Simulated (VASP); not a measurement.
# ZrPbO3 in VASP: further runs, part 2 of 2

VASP 6.6.1.

### 3 Single point, r2SCAN (strain -0.030 along x and y, -0.030 along z)

File POSCAR:

```
ZrPbO3
1.0
    4.0347637711      0.0000000000      0.0000000000
    0.0000000000      4.0347637711      0.0000000000
    0.0000000000      0.0000000000      4.0347637711
Zr Pb O
1 1 3
Direct
    0.0000000000      0.0000000000      0.0000000000
    0.5000000000      0.5000000000      0.5000000000
    0.5000000000      0.0000000000      0.0000000000
    0.0000000000      0.0000000000      0.5000000000
    0.0000000000      0.5000000000      0.0000000000
```

File INCAR.step1:

```
PREC = Accurate
ENCUT = 520
ISMEAR = 0
SIGMA = 0.05
LREAL = False
LASPH = True
NELM = 60
NBANDS = 30
GGA = PE
ALGO = Normal
EDIFF = 1E-4
LWAVE = True
LCHARG = False
```

File INCAR.step2:

```
PREC = Accurate
ENCUT = 520
EDIFF = 1E-6
ISMEAR = 0
SIGMA = 0.05
LREAL = False
LASPH = True
NELM = 60
ALGO = Normal
ISIF = 2
LWAVE = False
LCHARG = True
METAGGA = R2SCAN
LMIXTAU = True
LELF = True
LVHAR = True
NBANDS = 30
ISTART = 1
```

File KPOINTS:

```
Automatic mesh
0
Gamma
  6 6 6
```

Potentials or basis: VASP PAW PBE potentials, release 64 (Zr_sv, Pb_d, O).

Launch:

```sh
cat potpaw_PBE.64/Zr_sv/POTCAR potpaw_PBE.64/Pb_d/POTCAR potpaw_PBE.64/O/POTCAR > POTCAR
cp INCAR.step1 INCAR
mpirun -np 1 vasp_std > vasp.out
cp INCAR.step2 INCAR
mpirun -np 1 vasp_std > vasp.out
```

OUTCAR:

```text
PREC = Accurate
   ENCUT = 520
   EDIFF = 1E-6
   ISMEAR = 0
   LREAL = False
   LASPH = True
   NELM = 60
   ISIF = 2
   METAGGA = R2SCAN
   ISTART = 1

 ion  position               nearest neighbor table
   1  0.000  0.000  0.000-   3 2.02   4 2.02   5 2.02   4 2.02   5 2.02   3 2.02   2 3.49   2 3.49
                             2 3.49   2 3.49   2 3.49   2 3.49   2 3.49   2 3.49
   2  0.500  0.500  0.500-   3 2.85   4 2.85   5 2.85   3 2.85   5 2.85   3 2.85   4 2.85   3 2.85
                             4 2.85   5 2.85   5 2.85   4 2.85   1 3.49   1 3.49   1 3.49   1 3.49
   3  0.500  0.000  0.000-   1 2.02   1 2.02   2 2.85   2 2.85   2 2.85   2 2.85
[... 860 lines left out ...]
  Total        7.9433833      7.9433833      7.9433833     -0.0000000     -0.0000000      0.0000000
  in kB      193.7589473    193.7589473    193.7589473     -0.0000000     -0.0000000      0.0000000
  external PRESSURE =     193.7589473 kB  Pullay stress =       0.0000000 kB

 VOLUME and BASIS-vectors are now :
 -----------------------------------------------------------------------------
  energy-cutoff  :      520.00
  volume of cell :       65.68
      direct lattice vectors                 reciprocal lattice vectors
     4.034763771  0.000000000  0.000000000     0.247845985  0.000000000  0.000000000
     0.000000000  4.034763771  0.000000000     0.000000000  0.247845985  0.000000000
     0.000000000  0.000000000  4.034763771     0.000000000  0.000000000  0.247845985

 POSITION                                       TOTAL-FORCE (eV/Angst)
 -----------------------------------------------------------------------------------
      0.00000      0.00000      0.00000         0.000000      0.000000      0.000000
      2.01738      2.01738      2.01738         0.000000      0.000000      0.000000
      2.01738      0.00000      0.00000         0.000000      0.000000      0.000000
      0.00000      0.00000      2.01738         0.000000      0.000000      0.000000
      0.00000      2.01738      0.00000         0.000000      0.000000      0.000000
 -----------------------------------------------------------------------------------
    total drift:                                0.000000     -0.000000      0.000000

  FREE ENERGIE OF THE ION-ELECTRON SYSTEM (eV)
  ---------------------------------------------------
  free  energy   TOTEN  =      -109.9972458931 eV

  energy  without entropy=     -109.9972458931  energy(sigma->0) =     -109.99724589
```

OUTCAR.step1:

```text
PREC = Accurate
   ENCUT = 520
   ISMEAR = 0
   LREAL = False
   LASPH = True
[... 886 lines left out ...]
      2.01738      2.01738      2.01738         0.000000      0.000000      0.000000
      2.01738      0.00000      0.00000         0.000000      0.000000      0.000000
      0.00000      0.00000      2.01738         0.000000      0.000000      0.000000
      0.00000      2.01738      0.00000         0.000000      0.000000      0.000000
 -----------------------------------------------------------------------------------
    total drift:                                0.000000     -0.000000      0.000000

  FREE ENERGIE OF THE ION-ELECTRON SYSTEM (eV)
  ---------------------------------------------------
  free  energy   TOTEN  =       -38.7011145571 eV

  energy  without entropy=      -38.7011145571  energy(sigma->0) =      -38.70111456
```

Run time: 70 s. Hardware: 1 thread of Intel Xeon 6975P-C (Granite Rapids), shared host; peak memory 0.19 GiB.

What came out:

```yaml
Free_energy: -109.9972 eV
Pressure: 19.4 GPa
Band_gap_on_the_k_mesh: 2.92 eV
```

Caveat: the cell differs from its parent crystal (strain -0.030 along x and y, -0.030 along z); the cell stands under pressure; the PAW data sets were made with another functional, which shifts forces and pressure a little; spin-orbit coupling is left out, which moves the levels of the heavy elements. A k mesh can miss the band edges.

### 4 Single point, r2SCAN (strain -0.015 along x and y, -0.015 along z)

POSCAR: that of step 3 with these lines changed.

```diff
@@ -2,5 +2,5 @@
 1.0
-    4.0347637711      0.0000000000      0.0000000000
-    0.0000000000      4.0347637711      0.0000000000
-    0.0000000000      0.0000000000      4.0347637711
+    4.0971570253      0.0000000000      0.0000000000
+    0.0000000000      4.0971570253      0.0000000000
+    0.0000000000      0.0000000000      4.0971570253
 Zr Pb O
```

File INCAR.step1:

```
PREC = Accurate ; ENCUT = 520
ISMEAR = 0 ; SIGMA = 0.05
LREAL = F ; LASPH = T
NELM = 60 ; NBANDS = 30
GGA = PE ; ALGO = Normal
EDIFF = 1E-4 ; LWAVE = T
LCHARG = F
```

File INCAR.step2:

```
PREC = Accurate ; ENCUT = 520
EDIFF = 1E-7 ; ISMEAR = 0
SIGMA = 0.05 ; LREAL = F
LASPH = T ; NELM = 60
ALGO = Normal ; ISIF = 2
LWAVE = F ; LCHARG = T
METAGGA = R2SCAN ; LMIXTAU = T
LELF = T ; LVHAR = T
NBANDS = 30 ; ISTART = 1
```

File KPOINTS:

```
regular mesh
0
Gamma
  6 6 6
```

Launch:

```sh
cat potpaw_PBE.64/Zr_sv/POTCAR potpaw_PBE.64/Pb_d/POTCAR potpaw_PBE.64/O/POTCAR > POTCAR
cp INCAR.step1 INCAR
mpirun -np 1 vasp_std > vasp.out
cp INCAR.step2 INCAR
mpirun -np 1 vasp_std > vasp.out
```

Wall time 78 s (1 thread of Intel Xeon 6975P-C (Granite Rapids), shared host); peak memory 0.19 GiB.

It converged, with:

| Property | Result |
| --- | --- |
| Free energy | -110.2700 eV |
| Pressure | 8.8 GPa |
| Band gap on the k mesh | 2.91 eV |

Levels at points of the mesh, in eV from the valence-band top:
```csv
k point,band 20,band 21,band 22,band 23,band 24,band 25
"(0.00, 0.00, 0.00)",-0.46,-0.46,-0.46,4.29,4.29,4.29
"(0.50, 0.00, 0.00)",-0.51,-0.51,0.00,2.91,4.34,5.74
"(0.50, 0.50, 0.00)",-1.58,-0.80,-0.09,4.93,5.05,5.05
"(0.50, 0.50, 0.50)",-0.12,-0.12,-0.12,6.37,6.37,6.37
```

Caveat: the cell differs from its parent crystal (strain -0.015 along x and y, -0.015 along z); the cell stands under pressure; the PAW data sets were made with another functional, which shifts forces and pressure a little; spin-orbit coupling is left out, which moves the levels of the heavy elements. A k mesh can miss the band edges.

### 5 Summary

```csv
cell,gap on the mesh (eV),pressure (GPa)
"a = 4.284, b = 4.284, c = 4.222 Å, 5 atoms",2.54,-10.5
"a = 4.035 Å, 5 atoms",2.92,19.4
"a = 4.097 Å, 5 atoms",2.91,8.8
```

Alike in all rows: task single point; level r2SCAN; potentials or basis VASP PAW PBE potentials, release 64 (Zr_sv, Pb_d, O); no spin polarisation; k mesh 6 × 6 × 6; cutoff (eV) 520; smearing gaussian 0.05 eV.

Caveats: the PAW data sets were made with another functional, which shifts forces and pressure a little; spin-orbit coupling is left out, which moves the levels of the heavy elements; the cell stands under pressure (at least some runs); the cell stands under tension (at least some runs).

Total energies depend on the potentials used, so only differences within one code and one set of settings carry meaning.
